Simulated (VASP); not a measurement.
## LuC2: single point with LDA

LuC2:

```
Lu C
1.0
    -1.74264    1.74264    2.96046
     1.74264   -1.74264    2.96046
     1.74264    1.74264   -2.96046
Lu C
1 2
Direct
  0.00000 0.00000 0.00000
  0.60934 0.60934 0.00000
  0.39066 0.39066 0.00000
```

```json
{
  "Program": "VASP 6.6.1",
  "Task": "single point",
  "Functional": "LDA",
  "Potentials or basis": "VASP PAW PBE potentials, release 64 (Lu, C)",
  "Cutoff": "520 eV",
  "k mesh": "7 × 7 × 8",
  "Occupations": "gaussian, width 0.05 eV",
  "Spin": "no spin polarisation"
}
```

```json
{"Pressure": "1.4 GPa", "Largest force": "0.148 eV/Å", "Band gap on the k mesh": "zero (an odd number of electrons rules out a gap without spin polarisation)"}
```

Forces on the atoms (eV/Å):
```
Lu   0.000  0.000  0.000
C    0.000  0.000  0.148
C    0.000  0.000 -0.148
```

Stress tensor (GPa, compression positive):
```
-0.35  0.00  0.00
 0.00 -0.35  0.00
 0.00  0.00  5.04
```

Levels at points of the mesh, in eV from the Fermi level:
```csv
k point,band 13,band 14,band 15,band 16,band 17,band 18,band 19,band 20,band 21,band 22
"(0.00, 0.00, 0.00)",-4.70,-3.44,-2.79,-2.79,-0.79,-0.79,0.46,2.94,3.65,8.61
"(0.00, 0.00, 0.50)",-4.73,-4.37,-4.20,-3.63,-3.47,2.81,5.37,6.33,6.58,7.29
```

Run time: 67 s on 1 thread of Intel(R) Xeon(R) 6975P-C (Granite Rapids), with other jobs on the host, peak memory 0.24 GiB.

Caveat: the PAW data sets were made with another functional, which shifts forces and pressure a little; spin-orbit coupling is left out, which moves the levels of the heavy elements.
